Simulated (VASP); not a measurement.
# YbCu2Si2 (I4/mmm) in VASP: single point with r2SCAN

Aim: the single point of YbCu2Si2 with r2SCAN.

Everything below comes from runs of VASP 6.6.1. Logs are shortened: lines on timing, memory, paths and dates and some standing lists are left out, and cuts for length are marked.

## 1. The cell of the first run

The structure is tetragonal, space group I4/mmm (No. 139). Conventional cell: a = 4.037 Å, b = 4.037 Å, c = 9.803 Å, α = 90.00°, β = 90.00°, γ = 90.00°. Yb (site symmetry 4/mmm) has 10 Si at 3.08 to 3.73 Å and 8 Cu at 3.17 Å and 4 Yb at 4.04 Å within 4.1 Å. Within 3.1 Å of Si (site symmetry 4mm) lie 1 Si at 2.34 Å and 4 Cu at 2.39 Å and 4 Yb at 3.08 Å. Within 3.2 Å of Cu (site symmetry -4m2) lie 4 Si at 2.39 Å and 4 Cu at 2.85 Å and 4 Yb at 3.17 Å.

## 2. Single point, r2SCAN

File POSCAR:

```
YbCu2Si2
1.0
   -2.0183010000      2.0183010000      4.9016010000
    2.0183010000     -2.0183010000      4.9016010000
    2.0183010000      2.0183010000     -4.9016010000
Yb Si Cu
1 2 2
Direct
    0.0000000000      0.0000000000      0.0000000000
    0.6192400000      0.6192400000      0.0000000000
    0.3807600000      0.3807600000      0.0000000000
    0.7500000000      0.2500000000      0.5000000000
    0.2500000000      0.7500000000      0.5000000000
```

File INCAR.step1:

```
SYSTEM = YbCu2Si2
PREC = Accurate
ENCUT = 800
ISMEAR = 0
SIGMA = 0.1
LREAL = .False.
LASPH = .True.
NELM = 200
NBANDS = 35
GGA = PE
ALGO = Normal
EDIFF = 1E-5
LWAVE = .True.
LCHARG = .False.
GGA_COMPAT = .False.
LMAXMIX = 6
```

File INCAR.step2:

```
SYSTEM = YbCu2Si2
PREC = Accurate
ENCUT = 800
EDIFF = 1E-6
ISMEAR = 0
SIGMA = 0.1
LREAL = .False.
LASPH = .True.
NELM = 200
ALGO = Normal
ISIF = 2
LWAVE = .False.
LCHARG = .True.
METAGGA = R2SCAN
LMIXTAU = .True.
LELF = .True.
LVHAR = .True.
NBANDS = 35
ISTART = 1
GGA_COMPAT = .False.
LMAXMIX = 6
```

File KPOINTS:

```
regular mesh
0
Gamma
  6 6 6
  0 0 0
```

Potentials or basis: VASP PAW PBE potentials, release 64 (Yb, Si, Cu).

Command:

```console
$ cat potpaw_PBE.64/Yb/POTCAR potpaw_PBE.64/Si/POTCAR potpaw_PBE.64/Cu/POTCAR > POTCAR
$ cp INCAR.step1 INCAR
$ mpirun -np 1 vasp_std > vasp.out
$ cp INCAR.step2 INCAR
$ mpirun -np 1 vasp_std > vasp.out
```

OUTCAR:

```text
SYSTEM = YbCu2Si2
   PREC = Accurate
   ENCUT = 800
   EDIFF = 1E-6
   ISMEAR = 0
   LREAL = .False.
   LASPH = .True.
   NELM = 200
   ISIF = 2
   METAGGA = R2SCAN
   ISTART = 1

 ion  position               nearest neighbor table
   1  0.000  0.000  0.000-   2 3.08   2 3.08   2 3.08   3 3.08   2 3.08   3 3.08   3 3.08   3 3.08
                             5 3.17   4 3.17   5 3.17   4 3.17   4 3.17   4 3.17   5 3.17   5 3.17
   2  0.619  0.619  0.000-   3 2.34   4 2.39   5 2.39   4 2.39   5 2.39   1 3.08   1 3.08   1 3.08
                             1 3.08
   3  0.381  0.381  0.000-   2 2.34   4 2.39   5 2.39   5 2.39   4 2.39   1 3.08   1 3.08   1 3.08
                             1 3.08
   4  0.750  0.250  0.500-   3 2.39   2 2.39   3 2.39   2 2.39   1 3.17   1 3.17   1 3.17   1 3.17

   5  0.250  0.750  0.500-   3 2.39   2 2.39   3 2.39   2 2.39   1 3.17   1 3.17   1 3.17   1 3.17

  LATTYP: Found a body centered tetragonal cell.
 ALAT       =     4.0366020000
 C/A-ratio  =     2.4285777989

  Lattice vectors:

 A1 = (  -2.0183010000,   2.0183010000,   4.9016010000)
 A2 = (   2.0183010000,  -2.0183010000,   4.9016010000)
 A3 = (   2.0183010000,   2.0183010000,  -4.9016010000)

Analysis of symmetry for initial positions (statically):
=====================================================================
 Subroutine PRICEL returns:
 Original cell was already a primitive cell.

 Routine SETGRP: Setting up the symmetry group for a
 body centered tetragonal supercell.

 Subroutine GETGRP returns: Found 16 space group operations
 (whereof 16 operations were pure point group operations)
 out of a pool of 16 trial point group operations.

The static configuration has the point symmetry D_4h.

Analysis of symmetry for dynamics (positions and initial velocities):
=====================================================================
 Subroutine PRICEL returns:
 Original cell was already a primitive cell.

 Routine SETGRP: Setting up the symmetry group for a
 body centered tetragonal supercell.

 Subroutine GETGRP returns: Found 16 space group operations
 (whereof 16 operations were pure point group operations)
 out of a pool of 16 trial point group operations.

The dynamic configuration has the point symmetry D_4h.

 Subroutine INISYM returns: Found 16 space group operations
 (whereof 16 operations are pure point group operations),
 and found     1 'primitive' translations

----------------------------------------------------------------------------------------

                                     Primitive cell

  volume of cell :      79.8674

  direct lattice vectors                    reciprocal lattice vectors
    -2.018301000  2.018301000  4.901601000     0.000000000  0.247733118  0.102007487
     2.018301000 -2.018301000  4.901601000     0.247733118  0.000000000  0.102007487
     2.018301000  2.018301000 -4.901601000     0.247733118  0.247733118  0.000000000

  length of vectors
     5.672104567  5.672104567  5.672104567     0.267912719  0.267912719  0.350347535

  position of ions in fractional coordinates (direct lattice)
     0.000000000  0.000000000  0.000000000
     0.619240000  0.619240000  0.000000000
     0.380760000  0.380760000  0.000000000
     0.750000000  0.250000000  0.500000000
     0.250000000  0.750000000  0.500000000

  ion indices of the primitive-cell ions
   primitive index   ion index
                 1           1
                 2           2
                 3           3
                 4           4
                 5           5

----------------------------------------------------------------------------------------

 KPOINTS: regular mesh

Automatic generation of k-mesh.
 Grid dimensions read from file:
 generate k-points for:    6    6    6

 Generating k-lattice:

  Cartesian coordinates                     Fractional coordinates (reciprocal lattice)
     0.000000000  0.041288853  0.017001248     0.166666667  0.000000000 -0.000000000
     0.041288853  0.000000000  0.017001248     0.000000000  0.166666667 -0.000000000
     0.041288853  0.041288853  0.000000000     0.000000000  0.000000000  0.166666667

  Length of vectors
     0.044652120  0.044652120  0.058391256

  Shift w.r.t. Gamma in fractional coordinates (k-lattice)
     0.000000000  0.000000000  0.000000000

 Subroutine IBZKPT returns following result:
 ===========================================

 Found     30 irreducible k-points:

 Following reciprocal coordinates:
            Coordinates               Weight
  0.000000  0.000000  0.000000      1.000000
  0.166667 -0.000000  0.000000      8.000000
  0.333333  0.000000  0.000000      8.000000
  0.500000 -0.000000  0.000000      4.000000
  0.166667  0.166667  0.000000      8.000000
  0.333333  0.166667 -0.000000     16.000000
[... 16 lines left out ...]
 -0.333333 -0.333333  0.166667      8.000000
 -0.166667 -0.333333  0.166667      8.000000
 [... further k-points ...]
   k-points           NKPTS =     30   k-points in BZ     NKDIM =     30   number of bands    NBANDS=     35
   number of dos      NEDOS =    301   number of ions     NIONS =      5
   total plane-waves  NPLWV = 157464
   dimension x,y,z NGX =    54 NGY =   54 NGZ =   54
   dimension x,y,z NGXF=   108 NGYF=  108 NGZF=  108
   ions per type =               1   2   2
   NGX,Y,Z   is equivalent  to a cutoff of  15.83, 15.83, 15.83 a.u.
   NGXF,Y,Z  is equivalent  to a cutoff of  31.65, 31.65, 31.65 a.u.
 SYSTEM =  YbCu2Si2
   PREC   = accura    normal or accurate (medium, high low for compatibility)
   ISTART =      1    job   : 0-new  1-cont  2-samecut
   ICHARG =      0    charge: 1-file 2-atom 10-const
   ISPIN  =      1    spin polarized calculation?
   LNONCOLLINEAR =      F non collinear calculations
   LSORBIT =      F    spin-orbit coupling
   LASPH  =      T    aspherical Exc in radial PAW
   ENCUT  =  800.0 eV  58.80 Ry    7.67 a.u.  13.08 13.08 13.08*2*pi/ulx,y,z
   NELM   =    200;   NELMIN=  2; NELMDL=  0     # of ELM steps
   EDIFF  = 0.1E-05   stopping-criterion for ELM
   LREAL  =      F    real-space projection
   EDIFFG = 0.1E-04   stopping-criterion for IOM
   NSW    =      0    number of steps for IOM
   IBRION =     -1    ionic relax: 0-MD 1-quasi-New 2-CG
   NFREE  =      0    steps in history (QN), initial steepest desc. (CG)
   ISIF   =      2    stress and relaxation
   ISYM   =      2    0-nonsym 1-usesym 2-fastsym
   POTIM  = 0.5000    time-step for ionic-motion
   TEBEG  =    0.0;   TEEND  =   0.0 temperature during run
   PSTRESS=    0.0 pullay stress
   NELECT =      54.0000    total number of electrons
   NUPDOWN=      -1.0000    fix difference up-down
   EMIN   =  10.00;   EMAX   =-10.00  energy-range for DOS
   EFERMI =   0.00;   METHOD = LEGACY
   ISMEAR =     0;   SIGMA  =   0.10  broadening in eV -4-tet -1-fermi 0-gaus
   EFERMI_NEDOS =   21; number of points for ismear=-14 and -15
   IALGO  =     38    algorithm
   IMIX   =      4    mixing-type and parameters
     AMIX     =   0.40;   BMIX     =  1.00
     AMIX_MAG =   1.60;   BMIX_MAG =  1.00
  volume/ion in A,a.u.               =      15.97       107.79
  Fermi-wavevector in a.u.,A,eV,Ry     =   1.436866  2.715282 28.090353  2.064583
  Thomas-Fermi vector in A             =   2.556007
   LORBIT       =      0    0 simple, 1 ext, 2 COOP (PROOUT), +10 PAW based schemes
   METAGGA = R2SCAN    functional components
   LHFCALC =     F    Hartree Fock is set to
   AEXX    =    0.0000 exact exchange contribution
   IVDW    =     0    specifies the selected vdW correction
   LEPSILON=     F    determine dielectric tensor
   LRPA    =     F    only Hartree local field effects (RPA)
 non-spin polarized calculation
 Gauss-broadening in eV      SIGMA  =   0.10
  energy-cutoff  :      800.00
  volume of cell :       79.87
 maximum number of plane-waves:      4143
 NGX is ok and might be reduce to    54
   NGX = 27   NGY = 27   NGZ = 27

 number of electron      54.0000002 magnetization

 Free energy of the ion-electron system (eV)
  ---------------------------------------------------
  ext. energy  EPLUGINS =         0.00000000
  ---------------------------------------------------
  free energy    TOTEN  =       -77.41545942 eV

  energy without entropy =      -77.40093717  energy(sigma->0) =      -77.40819830

 E-fermi :   6.3849     XC(G=0): -12.2293

 val. band max:        6.3569848528   @ k =  -0.3333   0.3333   0.3333
 cond. band min:       6.4556865317   @ k =   0.5000   0.1667   0.0000
 fundamental gap:      0.0987016789
 Fermi energy:         6.3848863231

 k-point     1 :       0.0000    0.0000    0.0000
  band No.  band energies     occupation
      1     -46.5780      2.00000
      2     -18.2666      2.00000
      3     -18.2197      2.00000
      4     -18.2197      2.00000
      5      -5.2237      2.00000
      6      -0.6778      2.00000
[... 27 lines left out ...]
     34      12.2524      0.00000
     35      13.3549      0.00000

 k-point     2 :       0.1667   -0.0000    0.0000
  band No.  band energies     occupation
      1     -46.5775      2.00000
      2     -18.2647      2.00000
      3     -18.2444      2.00000
      4     -18.2170      2.00000
      5      -4.9281      2.00000
      6      -0.9772      2.00000
[... 27 lines left out ...]
     34      12.0596      0.00000
     35      12.8041      0.00000

 k-point     3 :       0.3333    0.0000    0.0000
  band No.  band energies     occupation
      1     -46.5766      2.00000
      2     -18.2934      2.00000
      3     -18.2607      2.00000
      4     -18.2116      2.00000
      5      -4.1467      2.00000
      6      -1.5345      2.00000
[... 27 lines left out ...]
     34      12.5854      0.00000
     35      12.6597      0.00000

 k-point     4 :       0.5000   -0.0000    0.0000
  band No.  band energies     occupation
      1     -46.5762      2.00000
      2     -18.3176      2.00000
      3     -18.2588      2.00000
      4     -18.2089      2.00000
      5      -3.4881      2.00000
      6      -2.0437      2.00000
[... 27 lines left out ...]
     34      12.7492      0.00000
     35      12.9473      0.00000

 k-point     5 :       0.1667    0.1667    0.0000
  band No.  band energies     occupation
      1     -46.5771      2.00000
      2     -18.2636      2.00000
      3     -18.2433      2.00000
      4     -18.2389      2.00000
      5      -4.5729      2.00000
      6      -1.3918      2.00000
[... 638 lines left out ...]
 k-point    22 :      -0.1667    0.5000    0.1667
  band No.  band energies     occupation
      1     -46.5766      2.00000
      2     -18.2934      2.00000
      3     -18.2632      2.00000
      4     -18.2117      2.00000
      5      -3.7421      2.00000
      6      -2.2568      2.00000
[... 27 lines left out ...]
     34      11.6049      0.00000
     35      12.6003      0.00000

 k-point    23 :      -0.3333   -0.3333    0.1667
  band No.  band energies     occupation
      1     -46.5771      2.00000
      2     -18.2673      2.00000
      3     -18.2430      2.00000
      4     -18.2393      2.00000
      5      -4.0991      2.00000
      6      -2.3884      2.00000
[... 27 lines left out ...]
     34      11.3976      0.00000
     35      12.7942      0.00000

 k-point    24 :      -0.1667   -0.3333    0.1667
  band No.  band energies     occupation
      1     -46.5775      2.00000
      2     -18.2685      2.00000
      3     -18.2445      2.00000
      4     -18.2171      2.00000
      5      -4.5876      2.00000
      6      -1.9890      2.00000
[... 27 lines left out ...]
     34      12.0538      0.00000
     35      12.1618      0.00000

 [... further k-points ...]
[... 5 lines left out ...]
  --------------------------------------------------------------------------------------
  -------------------------------------------------------------------------------------
  Total       -1.8617714     -1.8617714     -0.3743745      0.0000000     -0.0000000      0.0000000
  in kB      -37.3479807    -37.3479807     -7.5101219      0.0000000     -0.0000000      0.0000000
  external PRESSURE =     -27.4020278 kB  Pullay stress =       0.0000000 kB

 VOLUME and BASIS-vectors are now :
 -----------------------------------------------------------------------------
  energy-cutoff  :      800.00
  volume of cell :       79.87
      direct lattice vectors                 reciprocal lattice vectors
    -2.018301000  2.018301000  4.901601000     0.000000000  0.247733118  0.102007487
     2.018301000 -2.018301000  4.901601000     0.247733118  0.000000000  0.102007487
     2.018301000  2.018301000 -4.901601000     0.247733118  0.247733118  0.000000000

 POSITION                                       TOTAL-FORCE (eV/Angst)
 -----------------------------------------------------------------------------------
      0.00000      0.00000      0.00000         0.000000      0.000000      0.000000
      0.00000      0.00000      6.07053        -0.000000     -0.000000     -0.061910
      0.00000      0.00000      3.73267        -0.000000     -0.000000      0.061910
      0.00000      2.01830      2.45080         0.000000      0.000000      0.000000
      2.01830      0.00000      2.45080         0.000000      0.000000     -0.000000
 -----------------------------------------------------------------------------------
    total drift:                               -0.000000      0.000000      0.000000

  FREE ENERGIE OF THE ION-ELECTRON SYSTEM (eV)
  ---------------------------------------------------
  free  energy   TOTEN  =       -77.4154594230 eV

  energy  without entropy=      -77.4009371715  energy(sigma->0) =      -77.40819830
```

Wall time 19 min (1 thread of Intel Xeon 6975P-C (Granite Rapids), shared host); peak memory 0.57 GiB.

Results:

* Free energy: -77.4155 eV
* Pressure: -2.7 GPa
* Largest force: 0.062 eV/Å
* Band gap on the k mesh: zero (bands 27 and 28 overlap by 1.45 eV)

Forces in eV/Å, atoms in the order of the input:
```
Yb   0.000  0.000  0.000
Si   0.000  0.000 -0.062
Si   0.000  0.000  0.062
Cu   0.000  0.000  0.000
Cu   0.000  0.000  0.000
```

Stress tensor (GPa, compression positive):
```
-3.73  0.00  0.00
 0.00 -3.73  0.00
 0.00  0.00 -0.75
```

Levels at points of the mesh, in eV from the Fermi level:
```csv
k point,band 23,band 24,band 25,band 26,band 27,band 28,band 29,band 30,band 31,band 32
"(0.00, 0.00, 0.00)",-0.36,-0.32,-0.32,-0.26,0.19,1.02,1.02,2.78,3.76,4.15
"(0.50, 0.00, 0.00)",-0.33,-0.31,-0.30,-0.29,0.70,1.37,1.76,3.11,3.50,3.59
"(0.50, 0.50, 0.00)",-0.37,-0.36,-0.33,-0.33,-0.30,-0.28,2.84,3.37,3.47,5.58
"(0.50, 0.50, 0.50)",-0.32,-0.20,-0.20,-0.08,0.11,2.28,2.75,2.75,3.76,4.10
```

Caveat: the PAW data sets were made with another functional, which shifts forces and pressure a little; spin-orbit coupling is left out, which moves the levels of the heavy elements. Spin polarisation is off, so any magnetic state and its effect on volume and gap are missing.

The gap in the log of VASP goes by the Fermi energy; the results here count the filled bands.